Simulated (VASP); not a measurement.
Mg7InF16 (a cell with a defect), 24 atoms in the cell. The cell holds a defect, 24 atoms: a = 7.089 Å, b = 7.089 Å, c = 7.089 Å, α = 60.00°, β = 60.00°, γ = 60.00°. 

```yaml
Program: VASP 6.6.1
Task: electric field gradients
Functional: PBE
Potentials_or_basis: VASP PAW PBE potentials, release 64 (In_d, Mg, F)
Cutoff: 520 eV
k_mesh: 3 × 3 × 3
Occupations: fermi-dirac, width 0.01 eV
Spin: no spin polarisation
Dipole_correction: no
Charge: 1
Further_INCAR_settings: LREAL = Auto; ALGO = Normal; EDIFF = 1e-08; NBANDS = 88; NELECT = 138.0
```

Potentials or basis: VASP PAW PBE potentials, release 64 (In_d, Mg, F).

The run is started by

```sh
$ cat potpaw_PBE.64/In_d/POTCAR potpaw_PBE.64/Mg/POTCAR potpaw_PBE.64/F/POTCAR > POTCAR
$ mpirun -np 1 vasp_std > vasp.out
```

Hardware: 1 thread of Intel(R) Xeon(R) 6975P-C (Granite Rapids), with other jobs on the host.

**Question.** Estimate the wall time of this run.

**Answer.** Run time: 3 min on 1 thread of Intel(R) Xeon(R) 6975P-C (Granite Rapids), on a shared host, peak memory 0.42 GiB. Counts: scf iterations 20, k points 6.
